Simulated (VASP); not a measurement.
# DySb (Fm-3m) in VASP: notebook, part 2 of 3

VASP 6.6.1. Earlier steps stand in the parts before.

**8. Equation of state, PBE, collinear spin, ferromagnetic start, 28.25 Å³/atom**

Input file INCAR:

```
SYSTEM = DySb
ADDGRID = .FALSE. ; ALGO = Normal
EDIFF = 1E-6 ; ENCUT = 400
GGA = PE ; ISIF = 2
ISMEAR = 1 ; ISPIN = 2
LASPH = .TRUE. ; LCHARG = .FALSE.
LMAXMIX = 6 ; LORBIT = 11
LREAL = .FALSE. ; LWAVE = .FALSE.
MAGMOM = 5 0 ; NELM = 100
PREC = Accurate ; SIGMA = 0.15
```

Input file KPOINTS:

```
k-points
0
G
  8 8 8
  0 0 0
```

Input file POSCAR:

```
DySb
1.0
    0.0000000000      3.0454221176      3.0454221176
    3.0454221176      0.0000000000      3.0454221176
    3.0454221176      3.0454221176      0.0000000000
Dy Sb
1 1
Direct
    0.0000000000      0.0000000000      0.0000000000
    0.5000000000      0.5000000000      0.5000000000
```

Launch:

```
> cat potpaw_PBE.64/Dy_3/POTCAR potpaw_PBE.64/Sb/POTCAR > POTCAR
> mpirun -np 1 vasp_std > vasp.out
```

Wall time 23 s (1 thread of Intel Xeon Platinum 8559C (Emerald Rapids), shared host); peak memory 0.18 GiB.

The run converged, but some of its settings lie outside the range that counts as converged, so its numbers aren't taken as properties of the crystal.

What came out:

```
Free energy                                           : -10.9069 eV
Pressure                                              : 3.6 GPa
Band gap on the k mesh                                : none (metal or under the smearing width)
Net moment                                            : 0.00 μB per cell
Valence electrons inside the program's atomic spheres : Dy 7.99; Sb 2.60
```

Caveat: the magnetic or orbital state may not be the lowest; spin-orbit coupling is left out, which moves the levels of the heavy elements; the 4f electrons are frozen in the core as for a trivalent ion, so they carry no moment and show no levels.

**9. Equation of state, PBE, collinear spin, ferromagnetic start, 29.99 Å³/atom**

INCAR is that of step 8.

KPOINTS is that of step 8.

Input file POSCAR:

```
DySb
1.0
    0.0000000000      3.1069623772      3.1069623772
    3.1069623772      0.0000000000      3.1069623772
    3.1069623772      3.1069623772      0.0000000000
Dy Sb
1 1
Direct
    0.0000000000      0.0000000000      0.0000000000
    0.5000000000      0.5000000000      0.5000000000
```

Potentials or basis: VASP PAW PBE potentials, release 64 (Dy_3, Sb), 4f in core.

Launch:

```
> cat potpaw_PBE.64/Dy_3/POTCAR potpaw_PBE.64/Sb/POTCAR > POTCAR
> mpirun -np 1 vasp_std > vasp.out
```

Wall time 30 s (1 thread of Intel Xeon Platinum 8559C (Emerald Rapids), shared host); peak memory 0.19 GiB.

These settings aren't checked as converged: the numbers below hold their error.

Results:

```yaml
Free_energy: -10.9395 eV
Pressure: -0.4 GPa
Band_gap_on_the_k_mesh: none (metal or under the smearing width)
Net_moment: 0.00 μB per cell
Valence_electrons_inside_the_program's_atomic_spheres: Dy 7.84; Sb 2.57
```

Caveat: the magnetic or orbital state may not be the lowest; spin-orbit coupling is left out, which moves the levels of the heavy elements; the 4f electrons are frozen in the core as for a trivalent ion, so they carry no moment and show no levels.

**10. Equation of state, PBE, collinear spin, ferromagnetic start, 28.25 Å³/atom**

INCAR: that of step 9 with these lines changed.

```diff
@@ -2,3 +2,3 @@
 ADDGRID = .FALSE. ; ALGO = Normal
-EDIFF = 1E-6 ; ENCUT = 400
+EDIFF = 1E-6 ; ENCUT = 450
 GGA = PE ; ISIF = 2
```

KPOINTS is that of step 9.

Input file POSCAR:

```
DySb
1.0
    0.0000000000      3.0454221176      3.0454221176
    3.0454221176      0.0000000000      3.0454221176
    3.0454221176      3.0454221176      0.0000000000
Dy Sb
1 1
Direct
    0.0000000000      0.0000000000      0.0000000000
    0.5000000000      0.5000000000      0.5000000000
```

Launch:

```
> cat potpaw_PBE.64/Dy_3/POTCAR potpaw_PBE.64/Sb/POTCAR > POTCAR
> mpirun -np 1 vasp_std > vasp.out
```

It took 40 s on 1 thread of Intel Xeon Platinum 8559C (Emerald Rapids), shared host; peak memory 0.2 GiB.

These settings aren't checked as converged: the numbers below hold their error.

Results:

```yaml
Free_energy: -10.9072 eV
Pressure: 3.6 GPa
Band_gap_on_the_k_mesh: none (metal or under the smearing width)
Net_moment: 0.00 μB per cell
Valence_electrons_inside_the_program's_atomic_spheres: Dy 7.99; Sb 2.60
```

Caveat: the magnetic or orbital state may not be the lowest; spin-orbit coupling is left out, which moves the levels of the heavy elements; the 4f electrons are frozen in the core as for a trivalent ion, so they carry no moment and show no levels.

**11. Equation of state, PBE, collinear spin, ferromagnetic start, 29.99 Å³/atom**

INCAR is that of step 10.

KPOINTS is that of step 10.

Input file POSCAR:

```
DySb
1.0
    0.0000000000      3.1069623772      3.1069623772
    3.1069623772      0.0000000000      3.1069623772
    3.1069623772      3.1069623772      0.0000000000
Dy Sb
1 1
Direct
    0.0000000000      0.0000000000      0.0000000000
    0.5000000000      0.5000000000      0.5000000000
```

Launch:

```
> cat potpaw_PBE.64/Dy_3/POTCAR potpaw_PBE.64/Sb/POTCAR > POTCAR
> mpirun -np 1 vasp_std > vasp.out
```

Run time: 40 s. Hardware: 1 thread of Intel Xeon Platinum 8559C (Emerald Rapids), shared host; peak memory 0.19 GiB.

These settings aren't checked as converged: the numbers below hold their error.

Results:

* Free energy: -10.9398 eV
* Pressure: -0.4 GPa
* Band gap on the k mesh: none (metal or under the smearing width)
* Net moment: 0.00 μB per cell
* Valence electrons inside the program's atomic spheres: Dy 7.84; Sb 2.57

Caveat: the magnetic or orbital state may not be the lowest; spin-orbit coupling is left out, which moves the levels of the heavy elements; the 4f electrons are frozen in the core as for a trivalent ion, so they carry no moment and show no levels.

**12. Equation of state, PBE, collinear spin, ferromagnetic start, 28.25 Å³/atom**

INCAR: that of step 11 with these lines changed.

```diff
@@ -2,3 +2,3 @@
 ADDGRID = .FALSE. ; ALGO = Normal
-EDIFF = 1E-6 ; ENCUT = 450
+EDIFF = 1E-6 ; ENCUT = 550
 GGA = PE ; ISIF = 2
```

KPOINTS is that of step 11.

Input file POSCAR:

```
DySb
1.0
    0.0000000000      3.0454221176      3.0454221176
    3.0454221176      0.0000000000      3.0454221176
    3.0454221176      3.0454221176      0.0000000000
Dy Sb
1 1
Direct
    0.0000000000      0.0000000000      0.0000000000
    0.5000000000      0.5000000000      0.5000000000
```

Potentials or basis: VASP PAW PBE potentials, release 64 (Dy_3, Sb), 4f in core.

Launch:

```
> cat potpaw_PBE.64/Dy_3/POTCAR potpaw_PBE.64/Sb/POTCAR > POTCAR
> mpirun -np 1 vasp_std > vasp.out
```

Run time: 69 s. Hardware: 1 thread of Intel Xeon Platinum 8559C (Emerald Rapids), shared host; peak memory 0.26 GiB.

The run converged, but some of its settings lie outside the range that counts as converged, so its numbers aren't taken as properties of the crystal.

What came out:

* Free energy: -10.9074 eV
* Pressure: 3.6 GPa
* Band gap on the k mesh: none (metal or under the smearing width)
* Net moment: 0.00 μB per cell
* Valence electrons inside the program's atomic spheres: Dy 7.99; Sb 2.60

Caveat: the magnetic or orbital state may not be the lowest; spin-orbit coupling is left out, which moves the levels of the heavy elements; the 4f electrons are frozen in the core as for a trivalent ion, so they carry no moment and show no levels.

**13. Equation of state, PBE, collinear spin, ferromagnetic start, 29.99 Å³/atom**

INCAR is that of step 12.

KPOINTS is that of step 12.

Input file POSCAR:

```
DySb
1.0
    0.0000000000      3.1069623772      3.1069623772
    3.1069623772      0.0000000000      3.1069623772
    3.1069623772      3.1069623772      0.0000000000
Dy Sb
1 1
Direct
    0.0000000000      0.0000000000      0.0000000000
    0.5000000000      0.5000000000      0.5000000000
```

Launch:

```
> cat potpaw_PBE.64/Dy_3/POTCAR potpaw_PBE.64/Sb/POTCAR > POTCAR
> mpirun -np 1 vasp_std > vasp.out
```

Run time: 63 s. Hardware: 1 thread of Intel Xeon Platinum 8559C (Emerald Rapids), shared host; peak memory 0.26 GiB.

These settings aren't checked as converged: the numbers below hold their error.

Results:

| Quantity | Value |
| --- | --- |
| Free energy | -10.9400 eV |
| Pressure | -0.4 GPa |
| Band gap on the k mesh | none (metal or under the smearing width) |
| Net moment | 0.00 μB per cell |
| Valence electrons inside the program's atomic spheres | Dy 7.84; Sb 2.57 |

Caveat: the magnetic or orbital state may not be the lowest; spin-orbit coupling is left out, which moves the levels of the heavy elements; the 4f electrons are frozen in the core as for a trivalent ion, so they carry no moment and show no levels.

**14. Equation of state, PBE, collinear spin, ferromagnetic start, 28.25 Å³/atom**

INCAR: that of step 13 with these lines changed.

```diff
@@ -2,3 +2,3 @@
 ADDGRID = .FALSE. ; ALGO = Normal
-EDIFF = 1E-6 ; ENCUT = 550
+EDIFF = 1E-6 ; ENCUT = 250
 GGA = PE ; ISIF = 2
```

Input file KPOINTS:

```
k-points
0
G
  12 12 12
  0 0 0
```

Input file POSCAR:

```
DySb
1.0
    0.0000000000      3.0454221176      3.0454221176
    3.0454221176      0.0000000000      3.0454221176
    3.0454221176      3.0454221176      0.0000000000
Dy Sb
1 1
Direct
    0.0000000000      0.0000000000      0.0000000000
    0.5000000000      0.5000000000      0.5000000000
```

Launch:

```
> cat potpaw_PBE.64/Dy_3/POTCAR potpaw_PBE.64/Sb/POTCAR > POTCAR
> mpirun -np 1 vasp_std > vasp.out
```

Run time: 37 s. Hardware: 1 thread of Intel Xeon Platinum 8559C (Emerald Rapids), shared host; peak memory 0.16 GiB.

These settings aren't checked as converged: the numbers below hold their error.

What came out:

| Property | Result |
| --- | --- |
| Free energy | -10.9067 eV |
| Pressure | 3.5 GPa |
| Band gap on the k mesh | none (metal or under the smearing width) |
| Net moment | 0.00 μB per cell |
| Valence electrons inside the program's atomic spheres | Dy 7.99; Sb 2.60 |

Caveat: the magnetic or orbital state may not be the lowest; spin-orbit coupling is left out, which moves the levels of the heavy elements; the 4f electrons are frozen in the core as for a trivalent ion, so they carry no moment and show no levels.

**15. Equation of state, PBE, collinear spin, ferromagnetic start, 29.99 Å³/atom**

INCAR is that of step 14.

KPOINTS is that of step 14.

Input file POSCAR:

```
DySb
1.0
    0.0000000000      3.1069623772      3.1069623772
    3.1069623772      0.0000000000      3.1069623772
    3.1069623772      3.1069623772      0.0000000000
Dy Sb
1 1
Direct
    0.0000000000      0.0000000000      0.0000000000
    0.5000000000      0.5000000000      0.5000000000
```

Potentials or basis: VASP PAW PBE potentials, release 64 (Dy_3, Sb), 4f in core.

Launch:

```
> cat potpaw_PBE.64/Dy_3/POTCAR potpaw_PBE.64/Sb/POTCAR > POTCAR
> mpirun -np 1 vasp_std > vasp.out
```

Wall time 38 s (1 thread of Intel Xeon Platinum 8559C (Emerald Rapids), shared host); peak memory 0.16 GiB.

The run converged, but some of its settings lie outside the range that counts as converged, so its numbers aren't taken as properties of the crystal.

Results:

```yaml
Free_energy: -10.9388 eV
Pressure: -0.5 GPa
Band_gap_on_the_k_mesh: none (metal or under the smearing width)
Net_moment: 0.00 μB per cell
Valence_electrons_inside_the_program's_atomic_spheres: Dy 7.84; Sb 2.57
```

Caveat: the magnetic or orbital state may not be the lowest; spin-orbit coupling is left out, which moves the levels of the heavy elements; the 4f electrons are frozen in the core as for a trivalent ion, so they carry no moment and show no levels.

**16. Equation of state, PBE, collinear spin, ferromagnetic start, 28.25 Å³/atom**

INCAR: that of step 15 with these lines changed.

```diff
@@ -2,3 +2,3 @@
 ADDGRID = .FALSE. ; ALGO = Normal
-EDIFF = 1E-6 ; ENCUT = 250
+EDIFF = 1E-6 ; ENCUT = 300
 GGA = PE ; ISIF = 2
```

KPOINTS is that of step 15.

Input file POSCAR:

```
DySb
1.0
    0.0000000000      3.0454221176      3.0454221176
    3.0454221176      0.0000000000      3.0454221176
    3.0454221176      3.0454221176      0.0000000000
Dy Sb
1 1
Direct
    0.0000000000      0.0000000000      0.0000000000
    0.5000000000      0.5000000000      0.5000000000
```

Launch:

```
> cat potpaw_PBE.64/Dy_3/POTCAR potpaw_PBE.64/Sb/POTCAR > POTCAR
> mpirun -np 1 vasp_std > vasp.out
```

Wall time 34 s (1 thread of Intel Xeon Platinum 8559C (Emerald Rapids), shared host); peak memory 0.17 GiB.

These settings aren't checked as converged: the numbers below hold their error.

Results:

```
Free energy                                           : -10.9085 eV
Pressure                                              : 3.5 GPa
Band gap on the k mesh                                : none (metal or under the smearing width)
Net moment                                            : 0.00 μB per cell
Valence electrons inside the program's atomic spheres : Dy 7.99; Sb 2.60
```

Caveat: the magnetic or orbital state may not be the lowest; spin-orbit coupling is left out, which moves the levels of the heavy elements; the 4f electrons are frozen in the core as for a trivalent ion, so they carry no moment and show no levels.

**17. Equation of state, PBE, collinear spin, ferromagnetic start, 29.99 Å³/atom**

INCAR is that of step 16.

KPOINTS is that of step 16.

Input file POSCAR:

```
DySb
1.0
    0.0000000000      3.1069623772      3.1069623772
    3.1069623772      0.0000000000      3.1069623772
    3.1069623772      3.1069623772      0.0000000000
Dy Sb
1 1
Direct
    0.0000000000      0.0000000000      0.0000000000
    0.5000000000      0.5000000000      0.5000000000
```

Launch:

```
> cat potpaw_PBE.64/Dy_3/POTCAR potpaw_PBE.64/Sb/POTCAR > POTCAR
> mpirun -np 1 vasp_std > vasp.out
```

Wall time 61 s (1 thread of Intel Xeon Platinum 8559C (Emerald Rapids), shared host); peak memory 0.19 GiB.

These settings aren't checked as converged: the numbers below hold their error.

What came out:

| Item | Value |
| --- | --- |
| Free energy | -10.9401 eV |
| Pressure | -0.5 GPa |
| Band gap on the k mesh | none (metal or under the smearing width) |
| Net moment | 0.00 μB per cell |
| Valence electrons inside the program's atomic spheres | Dy 7.84; Sb 2.57 |

Caveat: the magnetic or orbital state may not be the lowest; spin-orbit coupling is left out, which moves the levels of the heavy elements; the 4f electrons are frozen in the core as for a trivalent ion, so they carry no moment and show no levels.

**18. Equation of state, PBE, collinear spin, ferromagnetic start, 28.25 Å³/atom**

INCAR: that of step 17 with these lines changed.

```diff
@@ -2,3 +2,3 @@
 ADDGRID = .FALSE. ; ALGO = Normal
-EDIFF = 1E-6 ; ENCUT = 300
+EDIFF = 1E-6 ; ENCUT = 700
 GGA = PE ; ISIF = 2
```

Input file KPOINTS:

```
k-points
0
G
  8 8 8
  0 0 0
```

Input file POSCAR:

```
DySb
1.0
    0.0000000000      3.0454221176      3.0454221176
    3.0454221176      0.0000000000      3.0454221176
    3.0454221176      3.0454221176      0.0000000000
Dy Sb
1 1
Direct
    0.0000000000      0.0000000000      0.0000000000
    0.5000000000      0.5000000000      0.5000000000
```

Potentials or basis: VASP PAW PBE potentials, release 64 (Dy_3, Sb), 4f in core.

Launch:

```
> cat potpaw_PBE.64/Dy_3/POTCAR potpaw_PBE.64/Sb/POTCAR > POTCAR
> mpirun -np 1 vasp_std > vasp.out
```

Wall time 1.7 min (1 thread of Intel Xeon Platinum 8559C (Emerald Rapids), shared host); peak memory 0.32 GiB.

The run converged, but some of its settings lie outside the range that counts as converged, so its numbers aren't taken as properties of the crystal.

Results:

```yaml
Free_energy: -10.9075 eV
Pressure: 3.6 GPa
Band_gap_on_the_k_mesh: none (metal or under the smearing width)
Net_moment: 0.00 μB per cell
Valence_electrons_inside_the_program's_atomic_spheres: Dy 7.99; Sb 2.60
```

Caveat: the magnetic or orbital state may not be the lowest; spin-orbit coupling is left out, which moves the levels of the heavy elements; the 4f electrons are frozen in the core as for a trivalent ion, so they carry no moment and show no levels.

**19. Equation of state, PBE, collinear spin, ferromagnetic start, 29.99 Å³/atom**

INCAR is that of step 18.

KPOINTS is that of step 18.

Input file POSCAR:

```
DySb
1.0
    0.0000000000      3.1069623772      3.1069623772
    3.1069623772      0.0000000000      3.1069623772
    3.1069623772      3.1069623772      0.0000000000
Dy Sb
1 1
Direct
    0.0000000000      0.0000000000      0.0000000000
    0.5000000000      0.5000000000      0.5000000000
```

Launch:

```
> cat potpaw_PBE.64/Dy_3/POTCAR potpaw_PBE.64/Sb/POTCAR > POTCAR
> mpirun -np 1 vasp_std > vasp.out
```

Wall time 55 s (1 thread of Intel Xeon Platinum 8559C (Emerald Rapids), shared host); peak memory 0.32 GiB.

The run converged, but some of its settings lie outside the range that counts as converged, so its numbers aren't taken as properties of the crystal.

What came out:

```yaml
Free_energy: -10.9401 eV
Pressure: -0.4 GPa
Band_gap_on_the_k_mesh: none (metal or under the smearing width)
Net_moment: 0.00 μB per cell
Valence_electrons_inside_the_program's_atomic_spheres: Dy 7.84; Sb 2.57
```

Caveat: the magnetic or orbital state may not be the lowest; spin-orbit coupling is left out, which moves the levels of the heavy elements; the 4f electrons are frozen in the core as for a trivalent ion, so they carry no moment and show no levels.

**20. Equation of state, PBE, collinear spin, ferromagnetic start, 28.25 Å³/atom**

INCAR: that of step 19 with these lines changed.

```diff
@@ -2,3 +2,3 @@
 ADDGRID = .FALSE. ; ALGO = Normal
-EDIFF = 1E-6 ; ENCUT = 700
+EDIFF = 1E-6 ; ENCUT = 250
 GGA = PE ; ISIF = 2
```

Input file KPOINTS:

```
k-points
0
G
  14 14 14
  0 0 0
```

Input file POSCAR:

```
DySb
1.0
    0.0000000000      3.0454221176      3.0454221176
    3.0454221176      0.0000000000      3.0454221176
    3.0454221176      3.0454221176      0.0000000000
Dy Sb
1 1
Direct
    0.0000000000      0.0000000000      0.0000000000
    0.5000000000      0.5000000000      0.5000000000
```

Launch:

```
> cat potpaw_PBE.64/Dy_3/POTCAR potpaw_PBE.64/Sb/POTCAR > POTCAR
> mpirun -np 1 vasp_std > vasp.out
```

Run time: 45 s. Hardware: 1 thread of Intel Xeon Platinum 8559C (Emerald Rapids), shared host; peak memory 0.18 GiB.

These settings aren't checked as converged: the numbers below hold their error.

What came out:

| Item | Value |
| --- | --- |
| Free energy | -10.9059 eV |
| Pressure | 3.5 GPa |
| Band gap on the k mesh | none (metal or under the smearing width) |
| Net moment | 0.00 μB per cell |
| Valence electrons inside the program's atomic spheres | Dy 7.99; Sb 2.60 |

Caveat: the magnetic or orbital state may not be the lowest; spin-orbit coupling is left out, which moves the levels of the heavy elements; the 4f electrons are frozen in the core as for a trivalent ion, so they carry no moment and show no levels.

**21. Equation of state, PBE, collinear spin, ferromagnetic start, 29.99 Å³/atom**

INCAR is that of step 20.

KPOINTS is that of step 20.

Input file POSCAR:

```
DySb
1.0
    0.0000000000      3.1069623772      3.1069623772
    3.1069623772      0.0000000000      3.1069623772
    3.1069623772      3.1069623772      0.0000000000
Dy Sb
1 1
Direct
    0.0000000000      0.0000000000      0.0000000000
    0.5000000000      0.5000000000      0.5000000000
```

Potentials or basis: VASP PAW PBE potentials, release 64 (Dy_3, Sb), 4f in core.

Launch:

```
> cat potpaw_PBE.64/Dy_3/POTCAR potpaw_PBE.64/Sb/POTCAR > POTCAR
> mpirun -np 1 vasp_std > vasp.out
```

Wall time 49 s (1 thread of Intel Xeon Platinum 8559C (Emerald Rapids), shared host); peak memory 0.18 GiB.

These settings aren't checked as converged: the numbers below hold their error.

What came out:

| Quantity | Value |
| --- | --- |
| Free energy | -10.9380 eV |
| Pressure | -0.5 GPa |
| Band gap on the k mesh | none (metal or under the smearing width) |
| Net moment | 0.00 μB per cell |
| Valence electrons inside the program's atomic spheres | Dy 7.84; Sb 2.57 |

Caveat: the magnetic or orbital state may not be the lowest; spin-orbit coupling is left out, which moves the levels of the heavy elements; the 4f electrons are frozen in the core as for a trivalent ion, so they carry no moment and show no levels.

**22. Equation of state, PBE, collinear spin, ferromagnetic start, 28.25 Å³/atom**

INCAR: that of step 21 with these lines changed.

```diff
@@ -2,3 +2,3 @@
 ADDGRID = .FALSE. ; ALGO = Normal
-EDIFF = 1E-6 ; ENCUT = 250
+EDIFF = 1E-6 ; ENCUT = 400
 GGA = PE ; ISIF = 2
```

Input file KPOINTS:

```
k-points
0
G
  12 12 12
  0 0 0
```

Input file POSCAR:

```
DySb
1.0
    0.0000000000      3.0454221176      3.0454221176
    3.0454221176      0.0000000000      3.0454221176
    3.0454221176      3.0454221176      0.0000000000
Dy Sb
1 1
Direct
    0.0000000000      0.0000000000      0.0000000000
    0.5000000000      0.5000000000      0.5000000000
```

Launch:

```
> cat potpaw_PBE.64/Dy_3/POTCAR potpaw_PBE.64/Sb/POTCAR > POTCAR
> mpirun -np 1 vasp_std > vasp.out
```

Run time: 54 s. Hardware: 1 thread of Intel Xeon Platinum 8559C (Emerald Rapids), shared host; peak memory 0.2 GiB.

These settings aren't checked as converged: the numbers below hold their error.

What came out:

| Item | Value |
| --- | --- |
| Free energy | -10.9096 eV |
| Pressure | 3.5 GPa |
| Band gap on the k mesh | none (metal or under the smearing width) |
| Net moment | 0.00 μB per cell |
| Valence electrons inside the program's atomic spheres | Dy 7.99; Sb 2.60 |

Caveat: the magnetic or orbital state may not be the lowest; spin-orbit coupling is left out, which moves the levels of the heavy elements; the 4f electrons are frozen in the core as for a trivalent ion, so they carry no moment and show no levels.

(Continued in part 3 of 3.)
